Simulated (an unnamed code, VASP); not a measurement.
# SrB6: VASP beside the unnamed code

Wanted: the spread between two codes on one cell, functional and k mesh.

Method: plane waves, with VASP 6.6.1 beside it; band structure at HSE06, in the unnamed code.

## (1) Set-up

It takes space group Pm-3m (No. 221, cubic). Conventional cell: a = 4.190 Å, b = 4.190 Å, c = 4.190 Å, α = 90.00°, β = 90.00°, γ = 90.00°. Sr has 24 B at 3.08 Å nearest. Nearest to B lie 6 B at 1.70 to 2.49 Å and 4 Sr at 3.08 Å. Farther neighbours are not listed.

## (2) the unnamed code: band structure, HSE06

The unnamed code runs on its default PAW (the set named soft_2) files.

The same path points are solved in both programs, so levels can be compared one by one.

Input file input.yaml:

```yaml
crystal:
  lattice:
    - [4.19020605, 0.0, 0.0]
    - [0.0, 4.19020605, 0.0]
    - [0.0, 0.0, 4.19020605]
  atoms:
    - { symbol: Sr, position: [0.0, 0.0, 0.0] }
    - { symbol: B, position: [0.20313881, 0.5, 0.5] }
    - { symbol: B, position: [0.5, 0.5, 0.79686119] }
    - { symbol: B, position: [0.5, 0.5, 0.20313881] }
    - { symbol: B, position: [0.5, 0.20313881, 0.5] }
    - { symbol: B, position: [0.5, 0.79686119, 0.5] }
    - { symbol: B, position: [0.79686119, 0.5, 0.5] }
hamiltonian:
  xc: { exchange: pbe, correlation: pbe, exx: { coeff: 0.25, omega: 0.2 } }
  pseudopotentials: { kind: paw }
kpoints:
  mp_grid: { grid: [3, 3, 3] }
  band_path:
    path:
      - [0.0, 0.0, 0.0]
      - [0.0, 0.3, 0.0]
      - [0.0, 0.5, 0.0]
      - [0.3, 0.5, 0.0]
      - [0.5, 0.5, 0.0]
      - [0.2, 0.2, 0.0]
      - [0.1, 0.1, 0.1]
      - [0.4, 0.4, 0.4]
      - [0.4, 0.5, 0.4]
      - [0.1, 0.5, 0.1]
      - [0.5, 0.5, 0.1]
      - [0.5, 0.5, 0.5]
    npoints: 1
scf:
  occupations: { method: gaussian, width: 0.02 }
  n_extra_bands: 9
output:
  forces: true
  stress: true
  eigenvalues: true
  write_density: true
  write_potential: true
  elf: true
  volumetric_format: npy
```

Command:

```bash
$ dft run input.yaml --threads 4 --pin off --max-ram 9216MiB --backend cpu --events-out ev --progress --plain --runs-dir out
```

Numbers of over 12 decimals in the logs are rounded to 6 here.

What it wrote:

```text
Warning: output.stress: scf.convergence.dr2_threshold = 1e-7 eV (the SCF's general default) is looser than the 7e-10 eV advised for a printed stress (1e-10 eV for each atom of the cell: 7). What an SCF threshold leaves in a stress goes as its square root, and in the free energy as the threshold itself, and one threshold admits the most on a small cell: [figures from the program's tests cut] Set scf.convergence.dr2_threshold to 7e-10 eV or tighter. The threshold is an SCF's pass mark: one that does not reach it within its budget of iterations ends unconverged, or closes short of it on a stop that the run arms, and scf.convergence.dr2_threshold's page says what that costs each kind of run
Warning: output.stress: scf.exx.energy_threshold = 1e-6 eV is looser than the 7e-8 eV advised for a stress under a hybrid functional (1e-8 eV for each atom of the cell: 7). Every SCF of the exchange loop can meet its threshold on dr2 while the loop round them stops early: no threshold on dr2 bounds what that leaves in the stress. Set scf.exx.energy_threshold to 7e-8 eV or tighter. The threshold is the loop's pass mark: a loop that does not reach it within its budget of cycles ends unconverged, and scf.exx.energy_threshold's page has the law
scf.n_extra_bands = 9 over 14 filled bands (N_el = 28.0): the run solves 23 bands
Engine: dft, aarch64-unknown-linux-gnu
Pseudopotentials: kind: paw
Pseudopotential: Sr, paw, valence charge 10, recommended cutoff 420 eV (normal), Sr.paw
Pseudopotential: B, paw, valence charge 3, recommended cutoff 420 eV (normal), B.paw
Functional definition: unnamed
  parameter a_1 = 0.25
  parameter omega_1 = 0.2/angstrom
  exchange = pbe_x + (-a_1)*pbe_x_sr(omega_1) + a_1*exact_x_sr(omega_1)
  correlation = pbe_c
Crystal: 7 atoms, lattice volume = 73.571 Å³
Basis set: ecut = 420 eV, 1419 PW (Γ), exchange–correlation on 60×60×60 points (8 copies of the dense FFT grid, shifted against one another)
Bands: 23, of which v1, the nominal top of the filled ones, is band 14 counted from 1 (13 counted from 0)
Symmetry: 48 space group operations
Space group: Pm-3m (ITA 221), of the structure as read, at distance tolerance 4.2e-5 Å
k-points: 4 of 27
Non-local potential: Sr, projectors of the file, l = 0: 3, l = 1: 2, l = 2: 2
Non-local potential: B, projectors of the file, l = 0: 2, l = 1: 2, l = 2: 1
PAW form: soft (Blöchl's): semilocal exchange-correlation on the pseudo side does not see the compensation charge
PAW frozen core: Sr, regenerated for the run's functional, and the local potential with it (the file was generated under x = pbe(κ = 0.804, μ = 0.219515), c = pbe(β = 0.066725))
PAW frozen core: B, regenerated for the run's functional, and the local potential with it (the file was generated under x = pbe(κ = 0.804, μ = 0.219515), c = pbe(β = 0.066725))
PAW one-centre angular grid: Sr, 110 points (default); XC on 64 Gauss nodes
PAW one-centre angular grid: B, 110 points (default); XC on 64 Gauss nodes
Initial density: superposition of atomic densities (neutral atoms: chi_scale 0, normalization atom), corrected by the library's trained network
Initial wavefunctions: pseudopotential atomic-orbital guess
Functional: x = pbe(κ = 0.804, μ = 0.219515), c = pbe(β = 0.066725), warm-up for x = pbe(κ = 0.804, μ = 0.219515) + 0.25 (exact − pbe) at short range (hse, ω = 0.2 Å⁻¹), c = pbe(β = 0.066725)
SCF iter   1: F=—  HF=-4482.731103 eV  |F-HF|=—  |Δ(HF+E_count)|=         —  Δρ=2.28e-3  dr2=6.89e-3  ethr=1.77e-3  ⟨swp⟩=10.0  Hψ=540  notcnv=0
preconditioner: auto → none  [insulator: Δε(μ)=0.479 eV  Ē_g=13.640 eV  σ=0.020 eV  W_gap=1.00  n_scr=18 (ndim 8)  ℏωp=22.1 eV  f_vac=0.000  D(μ)=0.00/eV (n_scr^D=0)]
iter 2 solved again at ethr=2.10e-6 eV; its pass at ethr=2.46e-5 eV (dr2=5.88e-4 eV) is discarded
SCF iter   2: F=—  HF=-4482.730282 eV  |F-HF|=—  |Δ(HF+E_count)|=   8.21e-4  Δρ=1.01e-3  dr2=5.82e-4  ethr=2.10e-6  ⟨swp⟩=2.0  Hψ=417  notcnv=0
SCF iter   3: F=—  HF=-4482.730418 eV  |F-HF|=—  |Δ(HF+E_count)|=   1.36e-4  Δρ=4.85e-4  dr2=1.05e-4  ethr=2.08e-6  ⟨swp⟩=2.8  Hψ=157  notcnv=0
SCF iter   4: F=-4482.730525 eV  HF=-4482.730515 eV  |F-HF|=1.01e-5  |Δ(HF+E_count)|=   9.69e-5  Δρ=1.63e-4  dr2=1.28e-5  ethr=3.76e-7  ⟨swp⟩=2.0  Hψ=150  notcnv=0
SCF 1 stopped early in 4 iterations: F = -4482.730525 eV  dr2 = 1.28e-5
  greatest PAW one-centre occupation: 0.986 electrons in one spin orbital (limit 2), on the Sr atom at site 0 (counted from 0), in its partial waves of l = 0
Initial density: handed on by an earlier stage of this run
Initial wavefunctions: those handed on with the density
Functional: x = pbe(κ = 0.804, μ = 0.219515) + 0.25 (exact − pbe) at short range (hse, ω = 0.2 Å⁻¹), c = pbe(β = 0.066725)
Exchange kernel: α = 0.2500, screened, ω = 0.2000 Å⁻¹, Wigner–Seitz truncation, v(0) = 1060.5103 eV·Å³, q-mesh 3×3×3, nearest image of the exchange supercell L = 12.57 Å, pair-density grid 20×20×20, without the augmentation charges, whose exchange is taken in its separable form by FFT convolution over the k-point mesh (sized by the pseudopotential files, 30×30×30 at the most), smooth part of the exact exchange by density-matrix convolution
Frozen-core exchange: fock
SCF iter   1: F=—  HF=-4486.144831 eV  |F-HF|=—  |Δ(HF+E_count)|=         —  Δρ=3.85e-3  dr2=6.85e-3  ethr=4.58e-7  ⟨swp⟩=8.8  Hψ=515  notcnv=0
preconditioner: auto → none  [insulator: Δε(μ)=1.021 eV  Ē_g=15.461 eV  σ=0.020 eV  W_gap=1.00  n_scr=18 (ndim 8)  ℏωp=22.1 eV  f_vac=0.000  D(μ)=0.00/eV (n_scr^D=0)]
SCF iter   2: F=—  HF=-4486.142038 eV  |F-HF|=—  |Δ(HF+E_count)|=   2.79e-3  Δρ=1.78e-3  dr2=1.50e-3  ethr=4.58e-7  ⟨swp⟩=4.0  Hψ=266  notcnv=0
SCF iter   3: F=—  HF=-4486.146385 eV  |F-HF|=—  |Δ(HF+E_count)|=   4.35e-3  Δρ=5.01e-4  dr2=2.14e-4  ethr=4.58e-7  ⟨swp⟩=4.0  Hψ=267  notcnv=0
SCF iter   4: F=—  HF=-4486.146312 eV  |F-HF|=—  |Δ(HF+E_count)|=   7.29e-5  Δρ=8.76e-5  dr2=1.71e-5  ethr=4.58e-7  ⟨swp⟩=3.0  Hψ=183  notcnv=0
SCF iter   5: F=—  HF=-4486.146350 eV  |F-HF|=—  |Δ(HF+E_count)|=   3.83e-5  Δρ=6.71e-5  dr2=2.64e-6  ethr=4.66e-8  ⟨swp⟩=3.0  Hψ=195  notcnv=0
SCF iter   6: F=-4486.146349 eV  HF=-4486.146349 eV  |F-HF|=1.49e-7  |Δ(HF+E_count)|=   7.70e-7  Δρ=1.64e-5  dr2=3.72e-7  ethr=8.72e-9  ⟨swp⟩=2.8  Hψ=179  notcnv=0
SCF 2 stopped early in 6 iterations: F = -4486.146349 eV  dr2 = 3.72e-7
  Residual-converged pass: ⟨swp⟩=3.8  Hψ=209  notcnv=0  max |occ|·‖R‖ = 5.9e-6 eV (tolerance 6.7e-6 eV)  dr2=3.70e-7  dr2_onsite=4.60e-9  max |Δocc| = 1.7e-296
  greatest PAW one-centre occupation: 0.987 electrons in one spin orbital (limit 2), on the Sr atom at site 0 (counted from 0), in its partial waves of l = 0
hybrid outer 1: dexx = +5.197e-3 eV, tail = 5.95e-6 eV
Exchange kernel: α = 0.2500, screened, ω = 0.2000 Å⁻¹, Wigner–Seitz truncation, v(0) = 1060.5103 eV·Å³, q-mesh 3×3×3, nearest image of the exchange supercell L = 12.57 Å, pair-density grid 20×20×20, without the augmentation charges, whose exchange is taken in its separable form by FFT convolution over the k-point mesh (sized by the pseudopotential files, 30×30×30 at the most), smooth part of the exact exchange by density-matrix convolution
Frozen-core exchange: fock
SCF iter   1: F=—  HF=-4486.146359 eV  |F-HF|=—  |Δ(HF+E_count)|=         —  Δρ=2.17e-5  dr2=9.25e-8  ethr=1.06e-7  ⟨swp⟩=5.2  Hψ=252  notcnv=0
preconditioner: auto → none  [insulator: Δε(μ)=1.033 eV  Ē_g=15.467 eV  σ=0.020 eV  W_gap=1.00  n_scr=18 (ndim 8)  ℏωp=22.1 eV  f_vac=0.000  D(μ)=0.00/eV (n_scr^D=0)]
SCF iter   2: F=—  HF=-4486.146359 eV  |F-HF|=—  |Δ(HF+E_count)|=   1.20e-8  Δρ=1.06e-5  dr2=2.58e-8  ethr=3.17e-10  ⟨swp⟩=3.0  Hψ=195  notcnv=0
SCF iter   3: F=—  HF=-4486.146359 eV  |F-HF|=—  |Δ(HF+E_count)|=   7.40e-9  Δρ=2.40e-6  dr2=7.16e-9  ethr=7.87e-11  ⟨swp⟩=3.0  Hψ=169  notcnv=0
SCF iter   4: F=-4486.146359 eV  HF=-4486.146359 eV  |F-HF|=7.56e-10  |Δ(HF+E_count)|=   2.69e-8  Δρ=1.07e-6  dr2=9.91e-10  ethr=1.08e-11  ⟨swp⟩=4.2  Hψ=250  notcnv=0  defer=2
SCF 3 converged in 4 iterations: F = -4486.146359 eV  dr2 = 9.91e-10
  Residual-converged pass: ⟨swp⟩=2.8  Hψ=166  notcnv=0  max |occ|·‖R‖ = 8.2e-7 eV (tolerance 8.3e-7 eV)  dr2=9.89e-10  dr2_onsite=1.09e-10  max |Δocc| = 1.9e-298
hybrid outer 2: dexx = +7.194e-8 eV, tail = 4.18e-9 eV, Δε = 7.52e-4 eV (about 2.05e-5 eV left of the loop's levels), ΔF = 2.28e-4 eV/Å (tail 9.56e-5)
NSCF: frozen V_eff on 12 k-points
hybrid SCF converged: 2 outer / 10 inner (+4 warm-up), last move |dexx| = 7.19e-8 eV, tail = 4.18e-9 eV
Stability not checked: this state was not tested for a lower state beside it, because the functional holds exact exchange (a hybrid, or Hartree-Fock), whose exchange loop this test does not read (fock_operator; see scf.lower_state_search)
Free energy (F): -4486.146359 eV
Frozen-core exchange: fock
Harris-Foulkes:  -4486.146359 eV  (|F-HF|=7.56e-10)
Internal energy: -4486.146359 eV  (E = F + TS)
E sigma→0 (E₀):  -4486.146359 eV
Fermi energy:    9.000830 eV
--- Per-component energies (eV) ---
  E_band       = -63.904081
  E_kinetic    = 544.658511
  E_local      = -737.356343  (includes V_loc(G=0)·N_el)
  E_nonlocal   = 268.389035
  E_hartree    = 174.322808
  E_xc         = -298.475976
  E_vxc        = -317.509570  (∫ρ·V_xc dr)
  E_exx        = -56.042709  (= α·E_x^exact, valence–valence)
  E_paw        = -3184.204743  (= ΣΔE_a)
  E_vpaw       = -58.645717  (= ΣTr[D̂ρ^β])
  E_aug_tail   = -0.000017  (compensation charges beyond the density's cutoff)
  E_ewald      = -1196.989456
  E_core_change = -0.447470  (= ΣΔE_core)
  E_smearing   = -0.000000  (= −TS)
  E_closure    = -0.000000  (closes the sum)
  Σ components = -4486.146359   (vs F -4486.146359, Δ=0.00e0)
--- Forces (eV/Å), atoms counted from 1 ---
  atom   1  Sr     0.00000000    -0.00000000    -0.00000000
  atom   2  B      0.50087216     0.00000000    -0.00000000
  atom   3  B     -0.00000000     0.00000000    -0.50087216
  atom   4  B     -0.00000000     0.00000000     0.50087216
  atom   5  B     -0.00000000     0.50087216     0.00000000
  atom   6  B      0.00000000    -0.50087216     0.00000000
  atom   7  B     -0.50087216    -0.00000000     0.00000000
  max |Σ_I F_I| component: 2.22e-16 eV/Å
--- Stress (GPa, compression-positive) ---
       -0.734155       0.000000       0.000000
        0.000000      -0.734155       0.000000
        0.000000       0.000000      -0.734155
  P = ⅓ Tr σ = -0.7342 GPa (-7.342 kbar)
--- Band table (eV) ---
  k-point 0: bands = [... 10 lower, 2.5339, 8.2064, 8.2064, 8.2064, 12.1021, 12.1021, 12.1021, 13.5215, ... 5 higher]
  k-point 1: bands = [... 10 lower, 5.6853, 6.5926, 6.5926, 8.4846, 9.5171, 13.1208, 13.1208, 14.0170, ... 5 higher]
  k-point 2: bands = [... 10 lower, 5.7963, 6.0558, 6.0633, 6.6474, 11.7517, 11.9291, 14.9045, 15.4238, ... 5 higher]
  k-point 3: bands = [... 10 lower, 4.8753, 6.2011, 6.4120, 6.4120, 14.2594, 14.2594, 14.7697, 15.0732, ... 5 higher]
```

Wall time 20 s (4 threads of Arm Neoverse V1, shared host); peak memory 0.55 GiB; 68 s of CPU time.

(Continued in part 2 of 2.)

[Lines on the potential files, build, host, timing and source positions are cut from VASP's logs without a mark.]

[Logs are printed without paths, hosts, clocks, repeated set-up lines and the standing remarks that a program may print on its own settings, such as how far it seeks lower states.]

[Hosts, paths, dates, database ids (printed as entryN), source tags and the programs' standing remarks are cut or masked in the printed files.]
